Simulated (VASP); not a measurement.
# LaGe2Ru2: how cutoff and mesh change the relaxed cell

How far does the relaxed cell of LaGe2Ru2 depend on cutoff and k mesh? The starting structure is a computed structure from the Materials Project. The first relaxation on each setting starts from this cell expanded by 3 % in volume.

Method: Kohn-Sham DFT with plane waves and PAW; PBEsol, in VASP 6.6.1.

**1. The structure**

It takes space group I4/mmm (No. 139, tetragonal). The conventional cell has a = 4.309 Å, b = 4.309 Å, c = 10.141 Å, α = 90.00°, β = 90.00°, γ = 90.00°. Nearest to La lie 8 Ru at 3.33 Å and 10 Ge at 3.35 to 3.68 Å. Nearest to Ru lie 4 Ge at 2.44 Å and 4 Ru at 3.05 Å and 4 La at 3.33 Å. Nearest to Ge lie 4 Ru at 2.44 Å and 1 Ge at 2.79 Å and 5 La at 3.35 to 3.68 Å. Farther neighbours are not listed.

**2. Reference relaxation**

This run starts from the cell of an earlier relaxation, which isn't shown; the restart sets up the plane waves anew.

Contents of INCAR:

```
SYSTEM = LaGe2Ru2
PREC = Accurate
ENCUT = 450
EDIFF = 1E-06
NELM = 100
ISMEAR = 1
SIGMA = 0.15
LREAL = .FALSE.
ALGO = Normal
GGA = PS
NBANDS = 41
LASPH = .TRUE.
LORBIT = 11
LWAVE = .FALSE.
LCHARG = .FALSE.
KPAR = 8
IBRION = 2
NSW = 50
ISIF = 3
EDIFFG = -0.006
```

Contents of POSCAR:

```
LaGe2Ru2
1.0
   -2.1350814496      2.1350814496      5.0206967130
    2.1350814496     -2.1350814496      5.0206967130
    2.1350814496      2.1350814496     -5.0206967130
La Ru Ge
1 2 2
Direct
    0.0000000000      0.0000000000      0.0000000000
    0.7500000000      0.2500000000      0.5000000000
    0.2500000000      0.7500000000      0.5000000000
    0.3655368280      0.3655368280      0.0000000000
    0.6344631720      0.6344631720      0.0000000000
```

Contents of KPOINTS:

```
Automatic mesh
0
Gamma
10 10 10
0 0 0
```

PAW data sets: La, Ru_pv and Ge_d (PBE family, release 64).

On the command line:

```sh
mpirun -np 8 vasp_std
```

The log of the run:

```text
[banner, memory and clock lines left out]
running    8 mpi-ranks, on    1 nodes
 distrk:  each k-point on    1 cores,    8 groups
 distr:  one band on    1 cores,    1 groups

 POSCAR found type information on POSCAR LaRuGe
 POSCAR found :  3 types and       5 ions
|                                                                             |
|           W    W    AA    RRRRR   N    N  II  N    N   GGGG   !!!           |
|           W    W   A  A   R    R  NN   N  II  NN   N  G    G  !!!           |
|           W    W  A    A  R    R  N N  N  II  N N  N  G       !!!           |
|           W WW W  AAAAAA  RRRRR   N  N N  II  N  N N  G  GGG   !            |
|           WW  WW  A    A  R   R   N   NN  II  N   NN  G    G                |
|           W    W  A    A  R    R  N    N  II  N    N   GGGG   !!!           |
|                                                                             |
|     For optimal performance we recommend to set                             |
|       NCORE = 2 up to number-of-cores-per-socket                            |
|     NCORE specifies how many cores store one orbital (NPAR=cpu/NCORE).      |
|     This setting can greatly improve the performance of VASP for DFT.       |
|     The default, NCORE=1 might be grossly inefficient on modern             |
|     multi-core architectures or massively parallel machines. Do your        |
|     Unfortunately you need to use the default for GW and RPA                |
|     calculations (for HF NCORE is supported but not extensively tested      |
|     yet).                                                                   |
|                                                                             |

|                                                                             |
|               ----> ADVICE to this user running VASP <----                  |
|                                                                             |
|     You enforced a specific xc type in the INCAR file but a different       |
|     [... a line on the potential file left out ...]
|     I HOPE YOU KNOW WHAT YOU ARE DOING!                                     |
|                                                                             |

 LDA part: xc-table for (Slater+PW92), standard interpolation
 POSCAR, INCAR and KPOINTS ok, starting setup
 FFT: planning ... GRIDC
 FFT: planning ... GRID_SOFT
 FFT: planning ... GRID
 WAVECAR not read
 entering main loop
       N       E                     dE             d eps       ncg     rms          rms(c)
DAV:   1     0.764640837124E+03    0.76464E+03   -0.28584E+04 10576   0.334E+03
DAV:   2     0.100807592001E+03   -0.66383E+03   -0.62655E+03  8404   0.774E+02
DAV:   3    -0.225474620463E+02   -0.12336E+03   -0.11741E+03  8923   0.231E+02
DAV:   4    -0.393052019132E+02   -0.16758E+02   -0.15909E+02 13190   0.752E+01
DAV:   5    -0.405219562536E+02   -0.12168E+01   -0.11963E+01 13721   0.194E+01    0.183E+01
DAV:   6    -0.398446265339E+02    0.67733E+00   -0.18364E+01 11810   0.201E+01    0.568E+00
DAV:   7    -0.390373141194E+02    0.80731E+00   -0.55781E+00 12011   0.139E+01    0.483E+00
DAV:   8    -0.389727003709E+02    0.64614E-01   -0.78792E-01 14024   0.503E+00    0.965E-01
DAV:   9    -0.389596378366E+02    0.13063E-01   -0.12286E-01 12599   0.240E+00    0.381E-01
DAV:  10    -0.389586480282E+02    0.98981E-03   -0.10347E-02 13384   0.624E-01    0.138E-01
DAV:  11    -0.389587368738E+02   -0.88846E-04   -0.14598E-03 14037   0.221E-01    0.517E-02
DAV:  12    -0.389587798029E+02   -0.42929E-04   -0.20768E-04 13552   0.771E-02    0.233E-02
DAV:  13    -0.389587992458E+02   -0.19443E-04   -0.75095E-05 14339   0.415E-02    0.143E-02
DAV:  14    -0.389588075559E+02   -0.83101E-05   -0.32991E-05 11464   0.189E-02    0.692E-03
DAV:  15    -0.389588094093E+02   -0.18535E-05   -0.14266E-05 13082   0.137E-02    0.374E-03
DAV:  16    -0.389588097103E+02   -0.30100E-06   -0.39570E-06 11000   0.738E-03
   1 F= -.38958810E+02 E0= -.38959904E+02  d E =-.389588E+02
 curvature:   0.00 expect dE= 0.000E+00 dE for cont linesearch  0.000E+00
 trial: gam= 0.00000 g(F)=  0.358E-05 g(S)=  0.526E-04 ort = 0.000E+00 (trialstep = 0.100E+01)
 search vector abs. value=  0.562E-04
 bond charge predicted
       N       E                     dE             d eps       ncg     rms          rms(c)
DAV:   1    -0.389604427319E+02   -0.16333E-02   -0.28960E-02 11216   0.161E+00    0.330E-01
DAV:   2    -0.389596909846E+02    0.75175E-03   -0.16002E-02 12256   0.780E-01    0.197E-01
DAV:   3    -0.389588554442E+02    0.83554E-03   -0.35284E-03 12095   0.385E-01    0.561E-02
DAV:   4    -0.389587972471E+02    0.58197E-04   -0.52136E-04 12448   0.169E-01    0.225E-02
DAV:   5    -0.389587906319E+02    0.66152E-05   -0.61905E-05 12767   0.679E-02    0.158E-02
DAV:   6    -0.389587915141E+02   -0.88219E-06   -0.88262E-06  9928   0.221E-02
   2 F= -.38958792E+02 E0= -.38959883E+02  d E =0.181962E-04
 trial-energy change:    0.000018  1 .order    0.000026   -0.000056    0.000109
 step:   0.4120(harm=  0.3407)  dis= 0.00012  next Energy=   -38.958822 (dE=-0.121E-04)
 bond charge predicted
       N       E                     dE             d eps       ncg     rms          rms(c)
DAV:   1    -0.389593932333E+02   -0.60260E-03   -0.10035E-02 11102   0.947E-01    0.193E-01
DAV:   2    -0.389591376603E+02    0.25557E-03   -0.54926E-03 12232   0.460E-01    0.115E-01
DAV:   3    -0.389588495118E+02    0.28815E-03   -0.12172E-03 12077   0.226E-01    0.332E-02
DAV:   4    -0.389588267504E+02    0.22761E-04   -0.17203E-04 12559   0.993E-02    0.127E-02
DAV:   5    -0.389588233596E+02    0.33908E-05   -0.19343E-05 12187   0.386E-02    0.903E-03
DAV:   6    -0.389588211435E+02    0.22161E-05   -0.27257E-06  8447   0.130E-02    0.157E-03
DAV:   7    -0.389588211254E+02    0.18043E-07   -0.28370E-07  6560   0.747E-03
   3 F= -.38958821E+02 E0= -.38959914E+02  d E =-.114151E-04
 curvature:  -0.17 expect dE=-0.150E-06 dE for cont linesearch -0.260E-07
 trial: gam= 0.00000 g(F)=  0.347E-08 g(S)=  0.890E-06 ort =-0.295E-05 (trialstep = 0.882E+00)
 search vector abs. value=  0.894E-06
 reached required accuracy - stopping structural energy minimisation
```

Elapsed: 2.8 min, on 8 MPI ranks of Intel Xeon Platinum 8259CL at 2.50GHz (Skylake/Cascade Lake), shared host; peak memory 4.3 GiB.

Lines that name or quote the potential files are left out of all logs, and their timing lines are given in words.

Parts of OUTCAR (step 2):

```text
ion  position               nearest neighbor table
   1  0.000  0.000  0.000-   2 3.30   3 3.30   2 3.30   3 3.30   2 3.30   3 3.30   2 3.30   3 3.30

  LATTYP: Found a body centered tetragonal cell.
 ALAT       =     4.2701628992
 C/A-ratio  =     2.3515246755

 Subroutine GETGRP returns: Found 16 space group operations
 (whereof 16 operations were pure point group operations)

The static configuration has the point symmetry D_4h.

 Found    102 irreducible k-points:

   k-points           NKPTS =    102   k-points in BZ     NKDIM =    102   number of bands    NBANDS=     41

   dimension x,y,z NGX =    42 NGY =   42 NGZ =   42
   dimension x,y,z NGXF=    84 NGYF=   84 NGZF=   84

   ENCUT  =  450.0 eV  33.07 Ry    5.75 a.u.  10.13 10.13 10.13*2*pi/ulx,y,z

   NELECT =      67.0000    total number of electrons

 k-points in reciprocal lattice and weights: Automatic mesh
   0.00000000  0.00000000  0.00000000       0.001
   0.10000000  0.00000000  0.00000000       0.008
   0.20000000  0.00000000  0.00000000       0.008
   0.30000000 -0.00000000  0.00000000       0.008
   0.40000000 -0.00000000  0.00000000       0.008
   0.50000000  0.00000000 -0.00000000       0.004
   0.10000000  0.10000000  0.00000000       0.008
   0.20000000  0.10000000  0.00000000       0.016
   0.30000000  0.10000000  0.00000000       0.016
[...]
-0.40000000 -0.40000000  0.40000000       0.002
   0.50000000  0.50000000  0.50000000       0.001

 average (electrostatic) potential at core
       1 -94.1219       2 -69.4701       3 -69.4701       4 -68.8807       5 -68.8807

 E-fermi :   9.4102

 k-point     1 :       0.0000    0.0000    0.0000
  band No.  band energies     occupation
    ...
     31       8.8631      2.00000
     32       8.8631      2.00000
     33       9.0181      2.00137
     34       9.1181      2.01887
     35       9.3287      1.78627
     36      10.5564     -0.00000
     37      11.3255     -0.00000
     38      11.3255     -0.00000
     39      12.0023     -0.00000
     40      12.1286     -0.00000
    ...

 k-point     2 :       0.1000    0.0000    0.0000
  band No.  band energies     occupation
    ...
     31       8.7815      2.00000
     32       8.8701      2.00000
     33       9.0269      2.00180
     34       9.1981      2.06250
     35       9.2978      1.95194
     36      10.6410     -0.00000
     37      11.2413     -0.00000
     38      11.3385     -0.00000
     39      12.0176     -0.00000
     40      12.1273     -0.00000
    ...

 k-point     3 :       0.2000    0.0000    0.0000
  band No.  band energies     occupation
    ...
     30       8.4160      2.00000
     31       8.5615      2.00000
     32       8.7313      2.00000
     33       8.8612      2.00000
     34       9.0501      2.00356
     35       9.6956     -0.02162
     36      10.7213     -0.00000
     37      11.2098     -0.00000
     38      11.4109     -0.00000
     39      12.0648     -0.00000
    ...

  Total        0.0058691      0.0058691     -0.0048366      0.0000000      0.0000000      0.0000000
  in kB        0.1027657      0.1027657     -0.0846872      0.0000000      0.0000000      0.0000000
  external PRESSURE =       0.0402814 kB  Pullay stress =       0.0000000 kB

  energy-cutoff  :      450.00
  volume of cell :       91.50
      direct lattice vectors                 reciprocal lattice vectors
    -2.134710635  2.134710635  5.019889054     0.000000000  0.234223783  0.099603795
     2.134710635 -2.134710635  5.019889054     0.234223783  0.000000000  0.099603795
     2.134710635  2.134710635 -5.019889054     0.234223783  0.234223783  0.000000000

 POSITION                                       TOTAL-FORCE (eV/Angst)
 -----------------------------------------------------------------------------------
      0.00000      0.00000      0.00000        -0.000000     -0.000000      0.000000
      0.00000      2.13471      2.50994        -0.000000     -0.000000      0.000000
      2.13471      0.00000      2.50994        -0.000000     -0.000000     -0.000000
      0.00000      0.00000      3.66979        -0.000000     -0.000000     -0.000190
      0.00000      0.00000      6.36999         0.000000      0.000000      0.000190
 -----------------------------------------------------------------------------------
    total drift:                               -0.000000     -0.000000      0.000000

  FREE ENERGIE OF THE ION-ELECTRON SYSTEM (eV)
  ---------------------------------------------------
  free  energy   TOTEN  =       -38.9588211254 eV

  energy  without entropy=      -38.9620998852  energy(sigma->0) =      -38.95991405

 reached required accuracy - stopping structural energy minimisation

 total charge
# of ion       s       p       d       f       tot
--------------------------------------------------
    1        2.042   5.630   0.715   0.147   8.533
    2        0.330   6.243   6.181   0.000  12.754
    3        0.330   6.243   6.181   0.000  12.754
    4        1.122   1.330  10.108   0.000  12.560
    5        1.122   1.330  10.108   0.000  12.560
--------------------------------------------------
tot          4.946  20.775  33.293   0.147  59.160

[... 3 further parts left out ...]
```

This run has no spin polarisation. Its electron count is odd, so without a moment it is a metal by construction. The PAW data sets were made with PBE, which is usual practice but a small mismatch for other functionals. The run keeps the 16 symmetry operations of its start, so it cannot find a distortion of lower symmetry.

The reference relaxation ends at 18.300 Å³ an atom.

**3. Relaxation with a cutoff of 310 eV**

Against step 2 the input has ENCUT = 310. This run starts from the cell of an earlier relaxation, which isn't shown; the restart sets up the plane waves anew.

Edit INCAR of step 2 so:

```diff
@@ -2,3 +2,3 @@
 PREC = Accurate
-ENCUT = 450
+ENCUT = 310
 EDIFF = 1E-06
```

Contents of POSCAR:

```
LaGe2Ru2
1.0
   -2.1328226685      2.1328226685      5.0141712526
    2.1328226685     -2.1328226685      5.0141712526
    2.1328226685      2.1328226685     -5.0141712526
La Ru Ge
1 2 2
Direct
    0.0000000000      0.0000000000      0.0000000000
    0.7500000000      0.2500000000      0.5000000000
    0.2500000000      0.7500000000      0.5000000000
    0.3657510289      0.3657510289      0.0000000000
    0.6342489711      0.6342489711      0.0000000000
```

KPOINTS is that of step 2.

On the command line:

```sh
mpirun -np 8 vasp_std
```

The log of the run:

```text
[banner, memory and clock lines left out]
running    8 mpi-ranks, on    1 nodes
[...]
[... a notice as in an earlier step ...]

 [... a notice as in an earlier step ...]

 LDA part: xc-table for (Slater+PW92), standard interpolation
 POSCAR, INCAR and KPOINTS ok, starting setup
[...]
entering main loop
       N       E                     dE             d eps       ncg     rms          rms(c)
DAV:   1     0.645376318770E+03    0.64538E+03   -0.23310E+04 10677   0.263E+03
DAV:   2     0.733556149830E+02   -0.57202E+03   -0.54109E+03  8492   0.649E+02
DAV:   3    -0.282356065539E+02   -0.10159E+03   -0.96442E+02  9393   0.196E+02
DAV:   4    -0.397648793571E+02   -0.11529E+02   -0.10955E+02 13178   0.613E+01
[...]
DAV:  12    -0.389751358363E+02   -0.12503E-04   -0.11554E-04 13120   0.592E-02    0.180E-02
DAV:  13    -0.389751401721E+02   -0.43358E-05   -0.23493E-05 13994   0.299E-02    0.841E-03
DAV:  14    -0.389751411647E+02   -0.99266E-06   -0.37052E-06 10640   0.792E-03
[...]
DAV:   6    -0.389750613757E+02    0.24200E-06   -0.29509E-05 12712   0.372E-02    0.563E-03
DAV:   7    -0.389750614001E+02   -0.24462E-07   -0.23784E-06  8336   0.124E-02
   2 F= -.38975061E+02 E0= -.38976165E+02  d E =0.797646E-04
 trial-energy change:    0.000080  1 .order    0.000068   -0.000164    0.000299
 step:   0.3198(harm=  0.3538)  dis= 0.00007  next Energy=   -38.975167 (dE=-0.258E-04)
[...]
N       E                     dE             d eps       ncg     rms          rms(c)
DAV:   1    -0.389775771059E+02   -0.25157E-02   -0.40339E-02 10936   0.186E+00    0.392E-01
DAV:   2    -0.389764929413E+02    0.10842E-02   -0.22950E-02 11510   0.884E-01    0.238E-01
DAV:   3    -0.389752735825E+02    0.12194E-02   -0.51143E-03 11887   0.450E-01    0.673E-02
DAV:   4    -0.389751824695E+02    0.91113E-04   -0.70883E-04 12468   0.198E-01    0.260E-02
DAV:   5    -0.389751704786E+02    0.11991E-04   -0.79334E-05 12696   0.751E-02    0.186E-02
DAV:   6    -0.389751646396E+02    0.58389E-05   -0.12876E-05 10383   0.250E-02    0.336E-03
DAV:   7    -0.389751646147E+02    0.24920E-07   -0.83832E-07  6766   0.117E-02
   3 F= -.38975165E+02 E0= -.38976270E+02  d E =-.234499E-04
[...]
reached required accuracy - stopping structural energy minimisation
```

It took 94 s on 8 MPI ranks; peak memory 2.9 GiB.

From OUTCAR (step 3):

```text
  Total        0.0046315      0.0046315     -0.0142392      0.0000000     -0.0000000      0.0000000
  in kB        0.0813891      0.0813891     -0.2502237      0.0000000     -0.0000000      0.0000000
  external PRESSURE =      -0.0291485 kB  Pullay stress =       0.0000000 kB

 POSITION                                       TOTAL-FORCE (eV/Angst)
 -----------------------------------------------------------------------------------
     -0.00000      0.00000      0.00000         0.000000      0.000000     -0.000000
      0.00000      2.13235      2.50646         0.000000      0.000000     -0.000000
      2.13235      0.00000      2.50646         0.000000      0.000000     -0.000000
      0.00000      0.00000      3.66690        -0.000000     -0.000000      0.000734
      0.00000      0.00000      6.35895        -0.000000     -0.000000     -0.000734
 -----------------------------------------------------------------------------------
    total drift:                                0.000000      0.000000     -0.000000

  FREE ENERGIE OF THE ION-ELECTRON SYSTEM (eV)
  ---------------------------------------------------
  free  energy   TOTEN  =       -38.9751646147 eV

  energy  without entropy=      -38.9784808035  energy(sigma->0) =      -38.97627001

[... 2 parts as in an earlier step ...]

[... 2 further parts left out ...]
[key lines of the parts left out:]
E-fermi :   9.4567
```

With a cutoff of 310 eV the cell ends at 18.235 Å³ an atom, -0.36 % from the reference.

[end of part 1 of 2]

[Lines on the potential files, build, host, timing and source positions are cut from VASP's logs without a mark.]

[Logs are printed without paths, hosts, clocks, repeated set-up lines and the standing remarks that a program may print on its own settings, such as how far it seeks lower states.]

[Hosts, paths, dates, database ids (printed as entryN), source tags and the programs' standing remarks are cut or masked in the printed files.]
